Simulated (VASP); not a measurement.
# Sc6FeTe2 (P-62m) in VASP: a series of runs, part 2 of 2

VASP 6.6.1.

### Step 5. Single point, PBEsol (20.22 Å³/atom)

This run uses another cell than the first one, of 20.22 Å³/atom.

Contents of INCAR:

```
ALGO = Fast
EDIFF = 1E-6
ENCUT = 520
GGA = PS
ISIF = 2
ISMEAR = 0
LASPH = T
LCHARG = F
LREAL = F
LWAVE = F
NBANDS = 53
NELM = 80
PREC = Accurate
SIGMA = 0.1
```

Contents of KPOINTS:

```
k-points
0
Gamma
  6 6 10
```

Contents of POSCAR:

```
Sc6FeTe2
1.0
    7.5468390468      0.0000000000      0.0000000000
   -3.7734195234      6.5357543328      0.0000000000
    0.0000000000      0.0000000000      3.6896434659
Sc Fe Te
6 1 2
Direct
    0.2347452468      0.0000000000      0.5000000000
    0.7652547532      0.7652547532      0.5000000000
    0.0000000000      0.2347452468      0.5000000000
    0.6131082098      0.0000000000      0.0000000000
    0.3868917902      0.3868917902      0.0000000000
    0.0000000000      0.6131082098      0.0000000000
    0.0000000000      0.0000000000      0.0000000000
    0.3333333333      0.6666666667      0.5000000000
    0.6666666667      0.3333333333      0.5000000000
```

Potentials or basis: VASP PAW PBE potentials, release 64 (Sc_sv, Fe, Te).

On the command line:

```sh
cat potpaw_PBE.64/Sc_sv/POTCAR potpaw_PBE.64/Fe/POTCAR potpaw_PBE.64/Te/POTCAR > POTCAR
mpirun -np 1 vasp_std > vasp.out
```

OUTCAR:

```text
EDIFF = 1E-6
   ENCUT = 520
   GGA = PS
   ISIF = 2
   ISMEAR = 0
   LASPH = T
   LREAL = F
   NELM = 80
   PREC = Accurate

 ion  position               nearest neighbor table
   1  0.235  0.000  0.500-   7 2.56   7 2.56   8 2.96   9 2.96   2 3.07   3 3.07   5 3.15   5 3.15
                             6 3.15   6 3.15   4 3.40   4 3.40
   2  0.765  0.765  0.500-   7 2.56   7 2.56   9 2.96   8 2.96   3 3.07   1 3.07   4 3.15   4 3.15
                             6 3.15   6 3.15   5 3.40   5 3.40
   3  0.000  0.235  0.500-   7 2.56   7 2.56   9 2.96   8 2.96   2 3.07   1 3.07   4 3.15   4 3.15
                             5 3.15   5 3.15   6 3.40   6 3.40
[... 1573 lines left out ...]
  external PRESSURE =      27.0156204 kB  Pullay stress =       0.0000000 kB

 VOLUME and BASIS-vectors are now :
 -----------------------------------------------------------------------------
  energy-cutoff  :      520.00
  volume of cell :      181.99
      direct lattice vectors                 reciprocal lattice vectors
     7.546839047  0.000000000  0.000000000     0.132505807  0.076502263  0.000000000
    -3.773419523  6.535754333  0.000000000     0.000000000  0.153004527  0.000000000
     0.000000000  0.000000000  3.689643466     0.000000000  0.000000000  0.271028897

 POSITION                                       TOTAL-FORCE (eV/Angst)
 -----------------------------------------------------------------------------------
      1.77158      0.00000      1.84482        -0.002168     -0.000000     -0.000000
      2.88763      5.00152      1.84482         0.001084      0.001877     -0.000000
     -0.88579      1.53424      1.84482         0.001084     -0.001877     -0.000000
      4.62703      0.00000      0.00000        -0.002765     -0.000000      0.000000
      1.45991      2.52863      0.00000         0.001383      0.002395      0.000000
     -2.31351      4.00712      0.00000         0.001383     -0.002395     -0.000000
      0.00000      0.00000      0.00000        -0.000000     -0.000000     -0.000000
     -0.00000      4.35717      1.84482        -0.000000     -0.000000     -0.000000
      3.77342      2.17858      1.84482        -0.000000     -0.000000     -0.000000
 -----------------------------------------------------------------------------------
    total drift:                               -0.000002     -0.000003      0.000001

  FREE ENERGIE OF THE ION-ELECTRON SYSTEM (eV)
  ---------------------------------------------------
  free  energy   TOTEN  =       -61.6441865437 eV

  energy  without entropy=      -61.5991537337  energy(sigma->0) =      -61.62167014
```

stdout:

```text
POSCAR found type information on POSCAR ScFeTe
 POSCAR found :  3 types and       9 ions
 scaLAPACK will be used
 -----------------------------------------------------------------------------
|                                                                             |
|                                                                             |
|     You enforced a specific xc type in the INCAR file but a different       |
|     I HOPE YOU KNOW WHAT YOU ARE DOING!                                     |
|                                                                             |
 -----------------------------------------------------------------------------

 LDA part: xc-table for (Slater+PW92), standard interpolation
 POSCAR, INCAR and KPOINTS ok, starting setup
 FFT: planning ... GRIDC
 FFT: planning ... GRID_SOFT
 FFT: planning ... GRID
 WAVECAR not read
 entering main loop
```

Run time: 24 min. Hardware: 1 thread of Intel Xeon 8259CL, shared host; peak memory 0.52 GiB.

What came out:

| Property | Result |
| --- | --- |
| Free energy | -61.6442 eV |
| Pressure | 2.7 GPa |
| Band gap on the k mesh | zero (bands 43 and 44 overlap by 0.45 eV) |

Forces in eV/Å, atoms in the order of the input:
```
Sc  -0.002  0.000  0.000
Sc   0.001  0.002  0.000
Sc   0.001 -0.002  0.000
Sc  -0.003  0.000  0.000
Sc   0.001  0.002  0.000
Sc   0.001 -0.002  0.000
Fe   0.000  0.000  0.000
Te   0.000  0.000  0.000
Te   0.000  0.000  0.000
```

Stress tensor (GPa, compression positive):
```
2.74 0.00 0.00
0.00 2.74 0.00
0.00 0.00 2.62
```

Levels at points of the mesh, in eV from the Fermi level:
```tsv
k point	band 40	band 41	band 42	band 43	band 44	band 45	band 46	band 47
(0.00, 0.00, 0.00)	-1.38	-1.17	0.23	0.23	0.99	1.00	1.04	1.16
(0.50, 0.00, 0.00)	-1.30	-0.71	-0.49	-0.43	0.70	0.94	1.16	1.17
(0.00, 0.00, 0.50)	-0.45	-0.45	-0.34	-0.22	-0.22	0.46	0.46	0.56
(0.50, 0.00, 0.50)	-0.96	-0.58	-0.38	-0.26	-0.07	0.12	0.26	0.27
```

Caveat: the PAW data sets were made with another functional, which shifts forces and pressure a little; spin-orbit coupling is left out, which moves the levels of the heavy elements; the run has no spin polarisation.

### Step 6. Single point, PBEsol

This run uses another cell than the first one, of 20.85 Å³/atom.

Contents of INCAR:

```
SYSTEM = Sc6FeTe2
PREC = Accurate
ENCUT = 520
EDIFF = 1E-6
ISMEAR = 0
SIGMA = 0.1
LREAL = .FALSE.
LASPH = .TRUE.
NELM = 100
ALGO = Fast
ISIF = 2
LWAVE = .FALSE.
LCHARG = .FALSE.
GGA = PS
NBANDS = 53
```

Contents of KPOINTS:

```
Automatic mesh
0
G
  6 6 10
  0 0 0
```

Contents of POSCAR:

```
Sc6FeTe2
1.0
    7.6171061422      0.0000000000      0.0000000000
   -3.8085530711      6.5966074224      0.0000000000
    0.0000000000      0.0000000000      3.7339012528
Sc Fe Te
6 1 2
Direct
    0.2335296619      0.0000000000      0.5000000000
    0.7664703381      0.7664703381      0.5000000000
    0.0000000000      0.2335296619      0.5000000000
    0.6144190623      0.0000000000      0.0000000000
    0.3855809377      0.3855809377      0.0000000000
    0.0000000000      0.6144190623      0.0000000000
    0.0000000000      0.0000000000      0.0000000000
    0.3333333333      0.6666666667      0.5000000000
    0.6666666667      0.3333333333      0.5000000000
```

Potentials or basis: VASP PAW PBE potentials, release 64 (Sc_sv, Fe, Te).

On the command line:

```sh
cat potpaw_PBE.64/Sc_sv/POTCAR potpaw_PBE.64/Fe/POTCAR potpaw_PBE.64/Te/POTCAR > POTCAR
mpirun -np 1 vasp_std > vasp.out
```

It took 26 min on 1 thread of Intel Xeon 8259CL, shared host; peak memory 0.54 GiB.

Results (log left out):

| Quantity | Value |
| --- | --- |
| Free energy | -61.6940 eV |
| Pressure | 0.1 GPa |
| Largest force | 0.004 eV/Å |
| Band gap on the k mesh | zero (bands 43 and 44 overlap by 0.45 eV) |

Forces on the atoms (eV/Å):
```
Sc  -0.001  0.000  0.000
Sc   0.000  0.001  0.000
Sc   0.000 -0.001  0.000
Sc  -0.004  0.000  0.000
Sc   0.002  0.003  0.000
Sc   0.002 -0.003  0.000
Fe   0.000  0.000  0.000
Te   0.000  0.000  0.000
Te   0.000  0.000  0.000
```

Stress tensor (GPa, compression positive):
```
0.15 0.00 0.00
0.00 0.15 0.00
0.00 0.00 0.06
```

Levels at points of the mesh, in eV from the Fermi level:
| k point | band 40 | band 41 | band 42 | band 43 | band 44 | band 45 | band 46 | band 47 |
| --- | --- | --- | --- | --- | --- | --- | --- | --- |
| (0.00, 0.00, 0.00) | -1.36 | -1.14 | 0.23 | 0.23 | 0.95 | 0.96 | 0.97 | 1.10 |
| (0.50, 0.00, 0.00) | -1.30 | -0.70 | -0.49 | -0.41 | 0.66 | 0.89 | 1.13 | 1.14 |
| (0.00, 0.00, 0.50) | -0.45 | -0.45 | -0.32 | -0.22 | -0.22 | 0.44 | 0.44 | 0.53 |
| (0.50, 0.00, 0.50) | -0.98 | -0.58 | -0.37 | -0.27 | -0.05 | 0.12 | 0.24 | 0.26 |

Caveat: the PAW data sets were made with another functional, which shifts forces and pressure a little; spin-orbit coupling is left out, which moves the levels of the heavy elements; the run has no spin polarisation.

### Step 7. Overview

```csv
cell,gap on the mesh (eV),pressure (GPa),largest force (eV/Å)
"a = 7.687, b = 7.687, c = 3.776 Å, angles 90.0, 90.0, 120.0°, 9 atoms, atomic positions A",none,-2.1,0.01
"a = 7.755, b = 7.755, c = 3.818 Å, angles 90.0, 90.0, 120.0°, 9 atoms, atomic positions B",none,-3.9,0.01
"a = 7.476, b = 7.476, c = 3.643 Å, angles 90.0, 90.0, 120.0°, 9 atoms, atomic positions C",none,5.7,-
"a = 7.547, b = 7.547, c = 3.690 Å, angles 90.0, 90.0, 120.0°, 9 atoms, atomic positions D",none,2.7,-
"a = 7.617, b = 7.617, c = 3.734 Å, angles 90.0, 90.0, 120.0°, 9 atoms, atomic positions E",none,0.1,-
```

Alike in all rows: task single point; level PBEsol; potentials or basis VASP PAW PBE potentials, release 64 (Sc_sv, Fe, Te); no spin polarisation; k mesh 6 × 6 × 10; cutoff (eV) 520; smearing gaussian 0.1 eV.

Caveats: the PAW data sets were made with another functional, which shifts forces and pressure a little; spin-orbit coupling is left out, which moves the levels of the heavy elements; the run has no spin polarisation; the cell stands under tension (at least some runs); the cell stands under pressure (at least some runs).

Total energies depend on the potentials used, so only differences within one code and one set of settings carry meaning.
